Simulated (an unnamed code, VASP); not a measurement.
# Te2Pd (Merenskyite) in two plane-wave programs, part 2 of 2

Wanted: the spread between two codes on one cell, functional and k mesh. The cell is taken from a series of VASP runs on this material, whose earlier steps may have relaxed, scaled or displaced it; both programs get it as it stands.

VASP 6.6.1 and the unnamed code.

So far: The structure; VASP: zone-centre phonons, LDA.

## (3) the unnamed code: zone-centre phonons, LDA

Level of this step: the unnamed code beside VASP: Kohn-Sham DFT, plane waves, LDA (unnamed code).

The unnamed code runs on its default PAW (the set named soft_2) files.

The same cell, functional (in two slightly different forms), mesh and smearing now go to the unnamed code, which takes its cutoff from its data sets.

input.yaml reads:

```yaml
crystal:
  lattice:
    - [4.0365, 0.0, 0.0]
    - [-2.01825, 3.4957115424, 0.0]
    - [0.0, 0.0, 5.1262]
  atoms:
    - { symbol: Te, position: [0.6666666667, 0.3333333333, 0.7374262716] }
    - { symbol: Te, position: [0.3333333333, 0.6666666667, 0.2625737284] }
    - { symbol: Pd, position: [0.0, 0.0, 0.0] }
hamiltonian:
  xc: lda
  pseudopotentials: { kind: paw }
kpoints:
  mp_grid: { grid: [10, 10, 8] }
scf:
  occupations: { method: methfessel_paxton, width: 0.15 }
phonons:
  method: dfpt
  qpoints: [[0, 0, 0]]
```

Started as:

```sh
> dft run input.yaml --threads 4 --pin off --max-ram 9216MiB --backend cpu --events-out ev --progress --plain --runs-dir out
```

Numbers of over 12 decimals in the logs are rounded to 6 here.

What it wrote:

```text
Engine: dft, aarch64-unknown-linux-gnu
Pseudopotentials: kind: paw
Pseudopotential: Te, paw, valence charge 16, recommended cutoff 420 eV (normal), Te.paw
Pseudopotential: Pd, paw, valence charge 18, recommended cutoff 420 eV (normal), Pd.paw
Functional definition: SPW92
  exchange = slater_x
  correlation = pw_c
Crystal: 3 atoms, lattice volume = 72.333 Å³
Basis set: ecut = 420 eV, 1409 PW (Γ), exchange–correlation on 54×54×72 points (8 copies of the dense FFT grid, shifted against one another)
Bands: 30, of which v1, the nominal top of the filled ones, is band 25 counted from 1 (24 counted from 0)
Symmetry: 12 space group operations
k-points: 227 of 800 (irreducible under 2 space group operations, time reversal used)
Non-local potential: Te, projectors of the file, l = 0: 2, l = 1: 2, l = 2: 2, l = 3: 2
Non-local potential: Pd, projectors of the file, l = 0: 2, l = 1: 2, l = 2: 2, l = 3: 1
PAW form: soft (Blöchl's): semilocal exchange-correlation on the pseudo side does not see the compensation charge
PAW frozen core: Te, regenerated for the run's functional, and the local potential with it (the file was generated under x = pbe(κ = 0.804, μ = 0.219515), c = pbe(β = 0.066725))
PAW frozen core: Pd, regenerated for the run's functional, and the local potential with it (the file was generated under x = pbe(κ = 0.804, μ = 0.219515), c = pbe(β = 0.066725))
PAW one-centre angular grid: Te, 590 points (default); XC on 64 Gauss nodes
PAW one-centre angular grid: Pd, 590 points (default); XC on 64 Gauss nodes
Initial density: superposition of atomic densities (neutral atoms: chi_scale 0, normalization atom), corrected by the library's trained network
Initial wavefunctions: pseudopotential atomic-orbital guess
Functional: x = slater, c = lda
SCF iter   1: F=—  HF=-20500.114132 eV  |F-HF|=—  |Δ(HF+E_count)|=         —  Δρ=9.24e-3  dr2=6.72e-2  ethr=1.77e-3  ⟨swp⟩=5.9  Hψ=28878  notcnv=0
preconditioner: auto → LDOS  [metal: Δε(μ)=0.012 eV  Ē_g=8.839 eV  σ=0.150 eV  W_gap=0.07  n_scr=22 (ndim 8)  ℏωp=20.5 eV  f_vac=0.012  D(μ)=1.54/eV (n_scr^D=8)  β→1.0]
SCF iter   2: F=—  HF=-20500.106263 eV  |F-HF|=—  |Δ(HF+E_count)|=   7.87e-3  S|Δr|=    0.00e0  Δρ=4.66e-3  dr2=1.33e-2  ethr=1.34e-4  ⟨swp⟩=3.0  Hψ=14724  notcnv=0
preconditioner: auto → Kerker (q_TF=auto, 2.565 Å⁻¹)  [metal: Δε(μ)=0.019 eV  Ē_g=8.876 eV  σ=0.150 eV  W_gap=0.11  n_scr=22 (ndim 8)  ℏωp=20.5 eV  f_vac=0.009  D(μ)=1.55/eV (n_scr^D=8)  β→0.5]
SCF iter   3: F=—  HF=-20500.102119 eV  |F-HF|=—  |Δ(HF+E_count)|=   4.14e-3  S|Δr|=    0.00e0  Δρ=9.64e-4  dr2=9.38e-4  ethr=2.66e-5  ⟨swp⟩=3.0  Hψ=13065  notcnv=0
SCF iter   4: F=—  HF=-20500.101876 eV  |F-HF|=—  |Δ(HF+E_count)|=   2.43e-4  S|Δr|=    0.00e0  Δρ=1.78e-4  dr2=6.16e-5  ethr=1.88e-6  ⟨swp⟩=2.0  Hψ=8668  notcnv=0
SCF iter   5: F=—  HF=-20500.101858 eV  |F-HF|=—  |Δ(HF+E_count)|=   1.76e-5  S|Δr|=    0.00e0  Δρ=4.94e-5  dr2=3.65e-6  ethr=1.23e-7  ⟨swp⟩=2.0  Hψ=9236  notcnv=0
SCF iter   6: F=—  HF=-20500.101853 eV  |F-HF|=—  |Δ(HF+E_count)|=   5.61e-6  S|Δr|=    0.00e0  Δρ=2.01e-5  dr2=6.79e-7  ethr=7.31e-9  ⟨swp⟩=3.0  Hψ=12889  notcnv=0
SCF iter   7: F=—  HF=-20500.101853 eV  |F-HF|=—  |Δ(HF+E_count)|=   1.67e-7  S|Δr|=    0.00e0  Δρ=6.78e-6  dr2=6.82e-8  ethr=1.36e-9  ⟨swp⟩=2.4  Hψ=8574  notcnv=0
SCF iter   8: F=—  HF=-20500.101853 eV  |F-HF|=—  |Δ(HF+E_count)|=   1.65e-8  S|Δr|=    0.00e0  Δρ=1.77e-6  dr2=3.82e-9  ethr=1.36e-10  ⟨swp⟩=2.0  Hψ=8838  notcnv=0
SCF iter   9: F=—  HF=-20500.101853 eV  |F-HF|=—  |Δ(HF+E_count)|=  4.55e-10  S|Δr|=    0.00e0  Δρ=7.02e-7  dr2=5.08e-10  ethr=7.64e-12  ⟨swp⟩=2.8  Hψ=12193  notcnv=0
SCF iter  10: F=—  HF=-20500.101853 eV  |F-HF|=—  |Δ(HF+E_count)|=  8.37e-11  S|Δr|=    0.00e0  Δρ=1.95e-7  dr2=3.69e-11  ethr=1.02e-12  ⟨swp⟩=2.2  Hψ=11320  notcnv=0
SCF iter  11: F=-20500.101853 eV  HF=-20500.101853 eV  |F-HF|=0.00e0  |Δ(HF+E_count)|=  3.64e-12  S|Δr|=    0.00e0  Δρ=5.31e-8  dr2=1.96e-12  ethr=1.00e-12  ⟨swp⟩=7.7  Hψ=30558  notcnv=0
SCF 1 converged in 11 iterations: F = -20500.101853 eV  dr2 = 1.96e-12
  greatest PAW one-centre occupation: 0.999 electrons in one spin orbital (limit 2), on the Te atom at site 1 (counted from 0), in its partial waves of l = 2
DFPT response loops at Γ: preconditioner auto → Kerker (q_TF=auto, 2.565 Å⁻¹) (partly filled bands, converged f_vac=0.008); β = 1.00, the filter's whole step (`scf.mixing.beta` (0.50) is not read by the response loops under this deck's `scf.mixing.preconditioner`; to damp them name `kerker` or `kerker_dos`, under which they read `scf.mixing.beta`, and type it under 1.00, their step now; both keys bind the ground state too); Broyden in place of MSR1
SCF converged after 11 iterations
Stability not checked: this state was not tested for a lower state beside it, because cold or Methfessel-Paxton smearing, or corrected tetrahedra, fill the levels in a way that the test cannot read (fill_not_monotonic; see scf.lower_state_search)
Free energy (F): -20500.101853 eV
Harris-Foulkes:  -20500.101853 eV  (|F-HF|=0.00e0)
Internal energy: -20500.100691 eV  (E = F + TS)
E sigma→0 (E₀):  -20500.101562 eV
Entropy (-TS):   -0.001162 eV (-0.387 meV/atom)
Fermi energy:    12.710766 eV
--- Per-component energies (eV) ---
  E_band       = -690.652298
  E_kinetic    = 879.051324
  E_local      = -4749.084247  (includes V_loc(G=0)·N_el)
  E_nonlocal   = -387.141090
  E_hartree    = 2543.479721
  E_xc         = -416.880538
  E_vxc        = -423.024914  (∫ρ·V_xc dr)
  E_paw        = -12643.101969  (= ΣΔE_a)
  E_vpaw       = -1097.412606  (= ΣTr[D̂ρ^β])
  E_aug_tail   = -0.000202  (compensation charges beyond the density's cutoff)
  E_ewald      = -5728.461747
  E_core_change = 2.038056  (= ΣΔE_core)
  E_smearing   = -0.001162  (= −TS)
  E_closure    = -0.000000  (closes the sum)
  Σ components = -20500.101853   (vs F -20500.101853, Δ=0.00e0)
--- Band table (eV; the first three rows and the last of 227) ---
  k-point 0: bands = [... 21 lower, 10.3853, 12.6548, 12.6548, 13.4520, 13.4520, 14.6291, 15.7428, 17.8334, ... 1 higher]
  k-point 1: bands = [... 21 lower, 10.4035, 12.4584, 12.4584, 13.6920, 13.6920, 14.2194, 15.8854, 18.1076, ... 1 higher]
  k-point 2: bands = [... 21 lower, 10.4670, 12.1502, 12.1502, 13.3251, 14.1207, 14.1207, 16.3163, 18.5937, ... 1 higher]
  k-point 226: bands = [... 21 lower, 9.5926, 9.9727, 10.5854, 11.4006, 13.1486, 13.7191, 17.2719, 18.3047, ... 1 higher]
--- Phonons (Γ-DFPT): 4 representative perturbations + reference, on 227 of 800 k-points (Σ response iterations 12) ---
  k mesh reduced under 2 symmetry operations, with k and −k counted as one. Each operation leaves every solved perturbation unchanged. A smaller set is not used because it would not reduce the number of displacements times k-points to solve
  ASR residual: 1.398e-4 → 0.000e0 eV/Å²; symmetrization residual: 4.296e-5 eV/Å²
  ASR residual per site (eV/Å²): 1.40e-4 1.40e-4 1.28e-4
  Γ frequencies (cm⁻¹): 0.00 0.00 0.00 70.74 70.74 131.55 172.92 183.98 183.98
  non-analytic LO–TO correction: not included (Born effective charges unavailable; polar crystals: no LO–TO splitting at Γ)
--- Phonons (arbitrary-q DFPT): 1 explicit q-point ---
  q = [0, 0, 0] (of the zone-centre solve; hermiticity 9.17e-6, symmetrization 1.33e-6): -0.00 -0.00 0.00 70.74 70.74 131.55 172.92 183.98 183.98
  sum rule: each row above includes the acoustic sum rule's correction from the zone centre's row sums; it moved no ω² by more than (0.57 cm⁻¹)²
```

Run time: 67 s. Hardware: 4 threads of Arm Neoverse V1, shared host; peak memory 1.7 GiB; 4.2 min of CPU time.

## (4) Differences

Known differences besides the potentials themselves: the two LDA forms differ slightly; the data sets hold 50 valence electrons in the unnamed code (default PAW (the set named soft_2) files) and 22 in VASP; the cutoff is 420 eV in the unnamed code and 450 eV in VASP; VASP's log shows a relativistic correction to its local exchange, the unnamed code's none. Total energies have different zeros and are not compared.

Compared:

```tsv
quantity	unnamed code	VASP	difference
optical mode 1 to 2 (cm⁻¹)	70.7	70.5	+0.28 %
optical mode 3 (cm⁻¹)	131.6	132.2	-0.46 %
optical mode 4 (cm⁻¹)	172.9	172.8	+0.07 %
optical mode 5 to 6 (cm⁻¹)	184.0	184.2	-0.09 %
```

Modes are paired by rising frequency and degeneracy, not by their patterns, so a pair may still set unlike modes beside each other.

## (5) the unnamed code: zone-centre phonons, PBE

Second derivatives magnify differences that forces hide, and they need a tight electronic threshold. The cell compared in this pair holds 75.91 Å³, against 72.33 Å³ for the pair before.

The cell is taken from a series of VASP runs on this material, whose earlier steps may have relaxed, scaled or displaced it; both programs get it as it stands.

input.yaml, the sections that differ from step 3:

```yaml
crystal:
  lattice:
    - [4.0970305337, 0.0, 0.0]
    - [-2.0485152668, 3.5481325222, 0.0]
    - [0.0, 0.0, 5.2219477907]
  atoms:
    - { symbol: Te, position: [0.6666666667, 0.3333333333, 0.7378535548] }
    - { symbol: Te, position: [0.3333333333, 0.6666666667, 0.2621464452] }
    - { symbol: Pd, position: [0.0, 0.0, 0.0] }
hamiltonian:
  xc: pbe
  pseudopotentials: { kind: paw }
# kpoints, scf, phonons: as in step 3
```

What it wrote:

```text
[...]
Crystal: 3 atoms, lattice volume = 75.910 Å³
Basis set: ecut = 420 eV, 1433 PW (Γ), exchange–correlation on 60×60×72 points (8 copies of the dense FFT grid, shifted against one another)
Bands: 30, of which v1, the nominal top of the filled ones, is band 25 counted from 1 (24 counted from 0)
Symmetry: 12 space group operations
k-points: 227 of 800 (irreducible under 2 space group operations, time reversal used)
[...]
k-point 226: bands = [... 21 lower, 9.1987, 9.5464, 10.1335, 10.8673, 12.5498, 13.0804, 16.6581, 17.7605, ... 1 higher]
[...]
ASR residual: 1.533e-4 → 0.000e0 eV/Å²; symmetrization residual: 2.713e-5 eV/Å²
  ASR residual per site (eV/Å²): 1.53e-4 1.53e-4 7.80e-5
  Γ frequencies (cm⁻¹): 0.00 0.00 0.00 63.83 63.83 121.57 165.59 174.81 174.81
[...]
--- Phonons (arbitrary-q DFPT): 1 explicit q-point ---
[...]
[key lines of the parts left out:]
SCF converged after 9 iterations
Free energy (F): -20933.751457 eV
Fermi energy:    12.132433 eV
```

Elapsed: 68 s, on 4 threads; peak memory 1.8 GiB.

## (6) VASP: zone-centre phonons, PBE

The same cell, functional, mesh and smearing now go to VASP, with its own data sets and cutoff.

INCAR reads:

```
SYSTEM = Te2Pd
PREC = Accurate
ENCUT = 450
EDIFF = 1E-08
NELM = 100
ISMEAR = 1
SIGMA = 0.15
LREAL = .FALSE.
ALGO = Normal
GGA = PE
NBANDS = 17
LORBIT = 11
LWAVE = .FALSE.
LCHARG = .FALSE.
KPAR = 4
IBRION = 8
ISIF = 2
```

POSCAR reads:

```
Te2Pd
1.0
    4.0970305337      0.0000000000      0.0000000000
   -2.0485152668      3.5481325222      0.0000000000
    0.0000000000      0.0000000000      5.2219477907
Te Pd
2 1
Direct
    0.6666666667      0.3333333333      0.7378535548
    0.3333333333      0.6666666667      0.2621464452
    0.0000000000      0.0000000000      0.0000000000
```

KPOINTS reads:

```
Automatic mesh
0
Gamma
10 10 8
0 0 0
```

PAW data sets: Te and Pd (PBE family, release 64).

Started as:

```sh
> mpirun -np 4 vasp_std
```

What it wrote:

```text
[banner, memory and clock lines left out]
running    4 mpi-ranks, on    1 nodes
[...]
LDA part: xc-table for (Slater+PW92), standard interpolation
 POSCAR, INCAR and KPOINTS ok, starting setup
[...]
entering main loop
       N       E                     dE             d eps       ncg     rms          rms(c)
DAV:   1     0.960886577467E+02    0.96089E+02   -0.83309E+03  3204   0.967E+02
DAV:   2    -0.876783410436E+01   -0.10486E+03   -0.10200E+03  3954   0.194E+02
DAV:   3    -0.126504892311E+02   -0.38827E+01   -0.38547E+01  3856   0.389E+01
DAV:   4    -0.127065282326E+02   -0.56039E-01   -0.56026E-01  4454   0.485E+00
[...]
DAV:  16    -0.124977035416E+02   -0.70063E-07   -0.18170E-08  2956   0.130E-03    0.403E-04
DAV:  17    -0.124977035611E+02   -0.19530E-07   -0.47973E-09  1729   0.516E-04    0.146E-04
DAV:  18    -0.124977035604E+02    0.77694E-09   -0.48524E-10  1699   0.195E-04
   1 F= -.12497704E+02 E0= -.12497496E+02  d E =-.623645E-03
 Linear response reoptimize wavefunctions to high precision
[...]
RMM:  11    -0.258038066003E+00   -0.14577E-06   -0.16645E-08 13497   0.853E-05    0.139E-05
RMM:  12    -0.258038211343E+00   -0.14534E-06   -0.21762E-08 14515   0.455E-05    0.138E-06
RMM:  13    -0.258038201872E+00    0.94707E-08   -0.44628E-09 13657   0.253E-05    0.153E-06
 first order change of Fermi-energy  -0.46196E-04
 force on displaced ion       3 direction 1 :  -8.383   0.000   0.000
 Linear response progress:
  Degree of freedom:   4/  4
       N       E                     dE             d eps       ncg     rms          rms(c)
RMM:   1    -0.268220903814E+00   -0.26822E+00   -0.27040E-01  5431   0.338E+00
RMM:   2    -0.264548270167E+00    0.36726E-02   -0.60263E-03  4808   0.511E-01    0.153E-01
RMM:   3    -0.264710775797E+00   -0.16251E-03   -0.18122E-04  5136   0.974E-02    0.927E-02
RMM:   4    -0.265185889543E+00   -0.47511E-03   -0.31851E-04  5207   0.101E-01    0.160E-02
[...]
RMM:  12    -0.265093749644E+00   -0.11973E-07   -0.10487E-08  5659   0.431E-05    0.315E-06
RMM:  13    -0.265093765687E+00   -0.16043E-07   -0.10248E-09  5769   0.262E-05    0.203E-06
RMM:  14    -0.265093760018E+00    0.56684E-08    0.12024E-10  5076   0.219E-05    0.872E-07
 first order change of Fermi-energy  -0.19175E-03
 force on displaced ion       3 direction 3 :   0.000  -0.000  -7.545
 Linear response finished
```

From OUTCAR (step 6):

```text
  Total        0.0039236      0.0039236     -0.0009217      0.0000000      0.0000000      0.0000000
  in kB        0.0828127      0.0828127     -0.0194541      0.0000000      0.0000000      0.0000000
  external PRESSURE =       0.0487237 kB  Pullay stress =       0.0000000 kB

 POSITION                                       TOTAL-FORCE (eV/Angst)
 -----------------------------------------------------------------------------------
      2.04852      1.18271      3.85303        -0.000000     -0.000000      0.001858
     -0.00000      2.36542      1.36892         0.000000      0.000000     -0.001858
      0.00000      0.00000      0.00000        -0.000000      0.000000      0.000000
 -----------------------------------------------------------------------------------
    total drift:                                0.000000     -0.000000     -0.000000

[... 1 part as in an earlier step ...]

[... 1 further part left out ...]
```

## (7) Differences

What differs besides the data sets and the points named for the pairs above, as far as they apply: VASP leaves aspherical gradient terms in its spheres out (LASPH is not set), the unnamed code keeps them. Total energies have different zeros and are not compared.

The two programs side by side:

```tsv
quantity	unnamed code	VASP	difference
optical mode 1 to 2 (cm⁻¹)	63.8	62.5	+2.18 %
optical mode 3 (cm⁻¹)	121.6	121.3	+0.25 %
optical mode 4 (cm⁻¹)	165.6	165.2	+0.23 %
optical mode 5 to 6 (cm⁻¹)	174.8	174.2	+0.35 %
```

Modes are paired by rising frequency and degeneracy, not by their patterns, so a pair may still set unlike modes beside each other.

## (8) Summary of results

* r.m.s. difference of the optical zone-centre modes, each program's sorted by frequency (zone-centre phonons, LDA): 0.29 cm⁻¹
* r.m.s. difference of the optical zone-centre modes, each program's sorted by frequency (zone-centre phonons, PBE): 0.89 cm⁻¹
* difference in optical mode 1 to 2 (zone-centre phonons, PBE): +2.2 %

In words: The r.m.s. difference of the optical zone-centre modes, each program's sorted by frequency is 0.29 cm⁻¹ (zone-centre phonons, LDA). Among the rows given in per cent, the largest difference of the zone-centre phonons, PBE pair is in optical mode 1 to 2, +2.2 %. 1 further run of this series is not shown here. Such differences can come from data sets, numerical settings and the points named under the comparisons, not from the functional's error against experiment.

[Lines on the potential files, build, host, timing and source positions are cut from VASP's logs without a mark.]

[Logs are printed without paths, hosts, clocks, repeated set-up lines and the standing remarks that a program may print on its own settings, such as how far it seeks lower states.]

[Hosts, paths, dates, database ids (printed as entryN), source tags and the programs' standing remarks are cut or masked in the printed files.]
